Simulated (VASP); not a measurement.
# C63N (a cell with a defect) in VASP: single point with HSE06

Aim: the single point of C63N (a cell with a defect) with HSE06.

Everything below comes from runs of VASP 6.6.1. Logs are shortened: lines on timing, memory, paths and dates and some standing lists are left out, and cuts for length are marked.

**1. The cell of the first run**

The cell holds a defect, 64 atoms: a = 7.143 Å, b = 7.143 Å, c = 7.143 Å, α = 90.00°, β = 90.00°, γ = 90.00°.

**2. Single point, HSE06**

POSCAR

```
C63N
1.0
    7.1431635100      0.0000000000      0.0000000000
    0.0000000000      7.1431635100      0.0000000000
    0.0000000000      0.0000000000      7.1431635100
C N
63 1
Direct
    0.0006559572      0.0008759723      0.2500781159
    0.0006517393      0.2503424200      0.0006083422
    0.2501204396      0.0008759955      0.0006115954
    0.2497269807      0.2499467954      0.2496813200
    0.1257401069      0.1259618091      0.3764970177
    0.1257398919      0.3767596702      0.1256933152
    0.3765389666      0.1259629990      0.1256971061
    0.0004159785      0.0006336970      0.7505609313
    0.0002418921      0.2507091086      0.5004911713
    0.2504885040      0.0004643703      0.5004945621
    0.2504867446      0.2507048358      0.7507319883
    0.1254087982      0.1256294062      0.8755052443
    0.1257396329      0.3747091369      0.6252387856
    0.3744941534      0.1259573671      0.6252445391
    0.3755095442      0.3757315149      0.8754655955
    0.0002438245      0.5007557680      0.2504437264
    0.0004126094      0.7508278714      0.0003673781
    0.2504872158      0.5007582641      0.0001981193
    0.2504862273      0.7509986897      0.2504408084
    0.1257396210      0.6255050040      0.3744445620
    0.1254079090      0.8757711393      0.1253634204
    0.3744913286      0.6255056669      0.1256959518
    0.3755103210      0.8757325392      0.3754652870
    0.0006578792      0.5011257960      0.7503233235
    0.0006569232      0.7505885899      0.5008601349
    0.2497291148      0.5015178671      0.5012529742
    0.2501243812      0.7505832328      0.7503195151
    0.1254116456      0.6258315065      0.8754303098
    0.1254130700      0.8756946644      0.6255658185
    0.3765445492      0.6255019378      0.6252402198
    0.3755095848      0.8757307709      0.8754650909
    0.5005402181      0.0004667730      0.2504443838
    0.5005362055      0.2507095401      0.0002010642
    0.7506040068      0.0006367017      0.0003721970
    0.7507773384      0.2507045944      0.2504420820
    0.6252893238      0.1259579427      0.3744508415
    0.6252865462      0.3747131180      0.1256954401
    0.8755497084      0.1256295065      0.1253647339
    0.8755068134      0.3757312147      0.3754645644
    0.5009082666      0.0008744480      0.7503270583
    0.5013057327      0.2499461746      0.5012607649
    0.7503715916      0.0008762029      0.5008642216
    0.7503664340      0.2503448082      0.7503227394
    0.6256117901      0.1256335459      0.8754336812
    0.6252867159      0.3767603727      0.6252414817
    0.8754779156      0.1256323763      0.6255681665
    0.8755094341      0.3757341574      0.8754651821
    0.5013053223      0.5015228840      0.2496863696
    0.5009023130      0.7505913457      0.0006112389
    0.7503697084      0.5011287304      0.0006125264
    0.7503658974      0.7505852068      0.2500797211
    0.6252862245      0.6255067403      0.3765007691
    0.6256104709      0.8756977688      0.1253676389
    0.8754763376      0.6258313706      0.1253679430
    0.8755095907      0.8757309434      0.3754673081
    0.5005400669      0.5007562895      0.7507421658
    0.5005377535      0.7510069043      0.5004940127
    0.7507854067      0.5007595744      0.5004960723
    0.7506083381      0.7508279607      0.7505646688
    0.6256131029      0.6258348807      0.8755070407
    0.6256156825      0.8757693316      0.6255698081
    0.8755516025      0.6258342281      0.6255700774
    0.8755087079      0.8757336358      0.8754670939
    0.3755146947      0.3757330419      0.3754694097
```

INCAR.step1

```
PREC = Accurate
ENCUT = 520
EDIFF = 1E-5
ISMEAR = -1
SIGMA = 0.01
LREAL = Auto
LASPH = T
NELM = 80
ALGO = Normal
ISIF = 2
LWAVE = T
NBANDS = 166
GGA = PE
NELECT = 256.0
LUSENCCL = F
```

INCAR.step2

```
PREC = Accurate
ENCUT = 520
EDIFF = 1E-6
ISMEAR = -1
SIGMA = 0.01
LREAL = Auto
LASPH = T
NELM = 80
ALGO = Normal
ISIF = 2
LWAVE = F
LCHARG = T
GGA = PE
LHFCALC = T
HFSCREEN = 0.2079
PRECFOCK = Fast
LELF = T
LVHAR = T
NBANDS = 166
ISTART = 1
NELECT = 256.0
LUSENCCL = F
```

KPOINTS

```
regular mesh
0
Gamma
  1 1 1
```

Potentials or basis: VASP PAW PBE potentials, release 64 (C, N).

Command:

```
> cat potpaw_PBE.64/C/POTCAR potpaw_PBE.64/N/POTCAR > POTCAR
> cp INCAR.step1 INCAR
> mpirun -np 1 vasp_gam > vasp.out
> cp INCAR.step2 INCAR
> mpirun -np 1 vasp_gam > vasp.out
```

OUTCAR:

```text
PREC = Accurate
   ENCUT = 520
   EDIFF = 1E-6
   ISMEAR = -1
   LREAL = Auto
   LASPH = T
   NELM = 80
   ISIF = 2
   GGA = PE
   LHFCALC = T
   HFSCREEN = 0.2079
   PRECFOCK = Fast
   ISTART = 1
   NELECT = 256.0

 ion  position               nearest neighbor table
   1  0.001  0.001  0.250-  21 1.54  38 1.54  55 1.55   5 1.55
   2  0.001  0.250  0.001-  38 1.54  12 1.54  47 1.55   6 1.55
   3  0.250  0.001  0.001-  21 1.54  12 1.54  31 1.55   7 1.55
   4  0.250  0.250  0.250-   7 1.55   5 1.55   6 1.55  64 1.56
   5  0.126  0.126  0.376-   9 1.54  10 1.54   4 1.55   1 1.55
   6  0.126  0.377  0.126-  18 1.54  16 1.54   4 1.55   2 1.55
[... 56 lines left out ...]
  63  0.876  0.876  0.875-  59 1.55  17 1.55  34 1.55   8 1.55
  64  0.376  0.376  0.375-  26 1.56   4 1.56  48 1.56  41 1.56

  LATTYP: Found a simple cubic cell.
 ALAT       =     7.1431635100

  Lattice vectors:

 A1 = (   7.1431635100,   0.0000000000,   0.0000000000)
 A2 = (   0.0000000000,   7.1431635100,   0.0000000000)
 A3 = (   0.0000000000,   0.0000000000,   7.1431635100)

Analysis of symmetry for initial positions (statically):
=====================================================================
 Subroutine PRICEL returns:
 Original cell was already a primitive cell.

 Routine SETGRP: Setting up the symmetry group for a
 simple cubic supercell.

 Subroutine GETGRP returns: Found  6 space group operations
 (whereof  1 operations were pure point group operations)
 out of a pool of 48 trial point group operations.

The static configuration has the point symmetry C_1 .
 The point group associated with its full space group is C_3v.

Analysis of symmetry for dynamics (positions and initial velocities):
=====================================================================
 Subroutine PRICEL returns:
 Original cell was already a primitive cell.

 Routine SETGRP: Setting up the symmetry group for a
 simple cubic supercell.

 Subroutine GETGRP returns: Found  6 space group operations
 (whereof  1 operations were pure point group operations)
 out of a pool of 48 trial point group operations.

The dynamic configuration has the point symmetry C_1 .
 The point group associated with its full space group is C_3v.

 Subroutine INISYM returns: Found  6 space group operations
 (whereof  1 operations are pure point group operations),
 and found     1 'primitive' translations

----------------------------------------------------------------------------------------

                                     Primitive cell

  volume of cell :     364.4784

  direct lattice vectors                    reciprocal lattice vectors
     7.143163510  0.000000000  0.000000000     0.139993995  0.000000000  0.000000000
     0.000000000  7.143163510  0.000000000     0.000000000  0.139993995  0.000000000
     0.000000000  0.000000000  7.143163510     0.000000000  0.000000000  0.139993995

  length of vectors
     7.143163510  7.143163510  7.143163510     0.139993995  0.139993995  0.139993995

  position of ions in fractional coordinates (direct lattice)
     0.000655957  0.000875972  0.250078116
     0.000651739  0.250342420  0.000608342
     0.250120440  0.000875996  0.000611595
     0.249726981  0.249946795  0.249681320
     0.125740107  0.125961809  0.376497018
     0.125739892  0.376759670  0.125693315
[... 56 lines left out ...]
     0.875508708  0.875733636  0.875467094
     0.375514695  0.375733042  0.375469410

  ion indices of the primitive-cell ions
   primitive index   ion index
                 1           1
                 2           2
                 3           3
                 4           4
                 5           5
                 6           6
[... 56 lines left out ...]
                63          63
                64          64

----------------------------------------------------------------------------------------

 KPOINTS: regular mesh

Automatic generation of k-mesh.
 Grid dimensions read from file:
 generate k-points for:    1    1    1

 Generating k-lattice:

  Cartesian coordinates                     Fractional coordinates (reciprocal lattice)
     0.139993995  0.000000000  0.000000000     1.000000000  0.000000000  0.000000000
     0.000000000  0.139993995  0.000000000     0.000000000  1.000000000  0.000000000
     0.000000000  0.000000000  0.139993995     0.000000000  0.000000000  1.000000000

  Length of vectors
     0.139993995  0.139993995  0.139993995

  Shift w.r.t. Gamma in fractional coordinates (k-lattice)
     0.000000000  0.000000000  0.000000000

 Subroutine IBZKPT returns following result:
 ===========================================

 Found      1 irreducible k-points:

 Following reciprocal coordinates:
            Coordinates               Weight
  0.000000  0.000000  0.000000      1.000000
   k-points           NKPTS =      1   k-points in BZ     NKDIM =      1   number of bands    NBANDS=    166
   number of dos      NEDOS =    301   number of ions     NIONS =     64
   total plane-waves  NPLWV = 157464
   dimension x,y,z NGX =    54 NGY =   54 NGZ =   54
   dimension x,y,z NGXF=   108 NGYF=  108 NGZF=  108
   ions per type =              63   1
   NGX,Y,Z   is equivalent  to a cutoff of  12.57, 12.57, 12.57 a.u.
   NGXF,Y,Z  is equivalent  to a cutoff of  25.14, 25.14, 25.14 a.u.
 SYSTEM =  unknown system
   PREC   = accura    normal or accurate (medium, high low for compatibility)
   ISTART =      1    job   : 0-new  1-cont  2-samecut
   ICHARG =      0    charge: 1-file 2-atom 10-const
   ISPIN  =      1    spin polarized calculation?
   LNONCOLLINEAR =      F non collinear calculations
   LSORBIT =      F    spin-orbit coupling
   LASPH  =      T    aspherical Exc in radial PAW
   ENCUT  =  520.0 eV  38.22 Ry    6.18 a.u.  13.28 13.28 13.28*2*pi/ulx,y,z
   NELM   =     80;   NELMIN=  2; NELMDL=  0     # of ELM steps
   EDIFF  = 0.1E-05   stopping-criterion for ELM
   LREAL  =      T    real-space projection
   EDIFFG = 0.1E-04   stopping-criterion for IOM
   NSW    =      0    number of steps for IOM
   IBRION =     -1    ionic relax: 0-MD 1-quasi-New 2-CG
   NFREE  =      0    steps in history (QN), initial steepest desc. (CG)
   ISIF   =      2    stress and relaxation
   ISYM   =      3    0-nonsym 1-usesym 2-fastsym
   POTIM  = 0.5000    time-step for ionic-motion
   TEBEG  =    0.0;   TEEND  =   0.0 temperature during run
   PSTRESS=    0.0 pullay stress
   NELECT =     256.0000    total number of electrons
   NUPDOWN=      -1.0000    fix difference up-down
   EMIN   =  10.00;   EMAX   =-10.00  energy-range for DOS
   EFERMI =   0.00;   METHOD = LEGACY
   ISMEAR =    -1;   SIGMA  =   0.01  broadening in eV -4-tet -1-fermi 0-gaus
   EFERMI_NEDOS =   21; number of points for ismear=-14 and -15
   IALGO  =     38    algorithm
   IMIX   =      1    mixing-type and parameters
     AMIX     =   0.40;   BMIX     =  1.00
     AMIX_MAG =   1.60;   BMIX_MAG =  1.00
  volume/ion in A,a.u.               =       5.69        38.43
  Fermi-wavevector in a.u.,A,eV,Ry     =   1.455228  2.749981 28.812882  2.117687
  Thomas-Fermi vector in A             =   2.572287
   LORBIT       =      0    0 simple, 1 ext, 2 COOP (PROOUT), +10 PAW based schemes
   GGA     = PE    functional components
   LHFCALC =     T    Hartree Fock is set to
   PRECFOCK=fast      Normal, Fast or Accurate (Low or Medium for compatibility)
   ENCUT4O =  -1.0   cutoff for four orbital integrals eV
   NKREDX  =     1    reduce k-point grid by
   NKREDY  =     1    reduce k-point grid by
   NKREDZ  =     1    reduce k-point grid by
   AEXX    =    0.2500 exact exchange contribution
   HFSCREEN=    0.2079 screening length (either q_TF or 0.3 A-1)
   HFSCREENC=   0.2079 screening length for correlation (either q_TF or 0.3 A-1)
   ENCUTFOCK=  -1.0 apply spherical cutoff to Coloumb kernel
   IVDW    =     0    specifies the selected vdW correction
   LEPSILON=     F    determine dielectric tensor
   LRPA    =     F    only Hartree local field effects (RPA)
 non-spin polarized calculation
  energy-cutoff  :      520.00
  volume of cell :      364.48
 maximum number of plane-waves:      4898
 NGX is ok and might be reduce to    54
  NGX = 28; NGY = 28; NGZ = 28

 number of electron     255.9999994 magnetization

 Free energy of the ion-electron system (eV)
  ---------------------------------------------------
  ext. energy  EPLUGINS =         0.00000000
  ---------------------------------------------------
  free energy    TOTEN  =      -678.19423489 eV

  energy without entropy =     -678.19423489  energy(sigma->0) =     -678.19423489

 E-fermi :   9.2835     XC(G=0): -10.7835

 val. band max:        8.9490670342   @ k =   0.0000   0.0000   0.0000
 cond. band min:      13.8203925706   @ k =   0.0000   0.0000   0.0000
 fundamental gap:      4.8713255364
 Fermi energy:         9.2835055054

 k-point     1 :       0.0000    0.0000    0.0000
  band No.  band energies     occupation
      1     -15.0084      2.00000
      2     -13.4231      2.00000
      3     -11.9422      2.00000
      4     -11.9422      2.00000
      5     -11.9422      2.00000
      6     -11.8278      2.00000
[... 132 lines left out ...]
    139      15.0876      0.00000
    140      15.0876      0.00000
 [bands above 140 left out]

------------------------ aborting loop because EDIFF is reached ----------------------------------------

  FORCE on cell =-STRESS in cart. coord.  units (eV):
  Direction    XX          YY          ZZ          XY          YZ          ZX
  --------------------------------------------------------------------------------------
  -------------------------------------------------------------------------------------
  Total      -32.4866424    -32.4866424    -32.4866424     -0.0099696     -0.0099696     -0.0099696
  in kB     -142.8050732   -142.8050732   -142.8050732     -0.0438243     -0.0438243     -0.0438243
  external PRESSURE =    -142.8050732 kB  Pullay stress =       0.0000000 kB

 VOLUME and BASIS-vectors are now :
 -----------------------------------------------------------------------------
  energy-cutoff  :      520.00
  volume of cell :      364.48
      direct lattice vectors                 reciprocal lattice vectors
     7.143163510  0.000000000  0.000000000     0.139993995  0.000000000  0.000000000
     0.000000000  7.143163510  0.000000000     0.000000000  0.139993995  0.000000000
     0.000000000  0.000000000  7.143163510     0.000000000  0.000000000  0.139993995

 POSITION                                       TOTAL-FORCE (eV/Angst)
 -----------------------------------------------------------------------------------
      0.00469      0.00626      1.78635         0.002455      0.002455      0.000348
      0.00466      1.78824      0.00435         0.002455      0.000348      0.002455
      1.78665      0.00626      0.00437         0.000348      0.002455      0.002455
      1.78384      1.78541      1.78351        -0.001448     -0.001448     -0.001448
      0.89818      0.89977      2.68938        -0.004162     -0.004162     -0.001942
      0.89818      2.69126      0.89785        -0.004162     -0.001942     -0.004162
[... 56 lines left out ...]
      6.25390      6.25551      6.25360         0.007317      0.007317      0.007317
      2.68236      2.68392      2.68204         0.001079      0.001079      0.001079
 -----------------------------------------------------------------------------------
    total drift:                               -0.066574     -0.067916     -0.067314

  FREE ENERGIE OF THE ION-ELECTRON SYSTEM (eV)
  ---------------------------------------------------
  free  energy   TOTEN  =      -678.1942348921 eV

  energy  without entropy=     -678.1942348921  energy(sigma->0) =     -678.19423489
```

Wall time 4.2 min (1 × NVIDIA H100 80GB with 1 thread of AMD EPYC 7R13 (Zen 3), shared host); peak memory 1.3 GiB.

Results:

| Property | Result |
| --- | --- |
| Free energy | -678.1942 eV |
| Largest force | 0.014 eV/Å |

Forces on the atoms (eV/Å):
```
C    0.002  0.002  0.000
C    0.002  0.000  0.002
C    0.000  0.002  0.002
C   -0.001 -0.001 -0.001
C   -0.004 -0.004 -0.002
C   -0.004 -0.002 -0.004
C   -0.002 -0.004 -0.004
C    0.002  0.002  0.001
C   -0.001 -0.002  0.001
C   -0.002 -0.001  0.001
C   -0.002 -0.002 -0.002
C   -0.004 -0.004 -0.004
C   -0.003  0.004  0.000
C    0.004 -0.003  0.000
C    0.008  0.008  0.008
C   -0.001  0.001 -0.002
C    0.002  0.001  0.002
C   -0.002  0.001 -0.001
C   -0.002 -0.002 -0.002
C   -0.003  0.000  0.004
C   -0.004 -0.004 -0.004
C    0.004  0.000 -0.003
C    0.008  0.008  0.008
C    0.003  0.000 -0.002
C    0.003 -0.002  0.000
C    0.002  0.003  0.003
C    0.000 -0.003 -0.003
C   -0.004 -0.004 -0.002
C   -0.004 -0.002 -0.004
C   -0.003 -0.004 -0.004
C    0.008  0.008  0.008
C    0.001 -0.001 -0.002
C    0.001 -0.002 -0.001
C    0.001  0.002  0.002
C   -0.002 -0.002 -0.002
C    0.000 -0.003  0.004
C    0.000  0.004 -0.003
C   -0.004 -0.004 -0.004
C    0.008  0.008  0.008
C    0.000  0.003 -0.002
C    0.003  0.002  0.003
C   -0.002  0.003  0.000
C   -0.003  0.000 -0.003
C   -0.004 -0.004 -0.002
C   -0.004 -0.003 -0.004
C   -0.002 -0.004 -0.004
C    0.008  0.008  0.008
C    0.003  0.003  0.002
C    0.000 -0.002  0.003
C   -0.002  0.000  0.003
C   -0.003 -0.003  0.000
C   -0.004 -0.004 -0.003
C   -0.004 -0.002 -0.004
C   -0.002 -0.004 -0.004
C    0.008  0.008  0.008
C    0.001  0.001  0.000
C    0.001  0.000  0.001
C    0.000  0.001  0.001
C   -0.003 -0.003 -0.003
C   -0.004 -0.004 -0.003
C   -0.004 -0.003 -0.004
C   -0.003 -0.004 -0.004
C    0.007  0.007  0.007
N    0.001  0.001  0.001
```

Caveat: the k points lie up to 0.88 Å⁻¹ apart, too coarse for converged energies, forces and pressures; the cell carries a net charge on a neutralising background, which shifts energy and pressure; the cell is charged against a uniform background, so pressure and absolute levels hang on convention; the PAW data sets were made with another functional, which shifts forces and pressure a little.
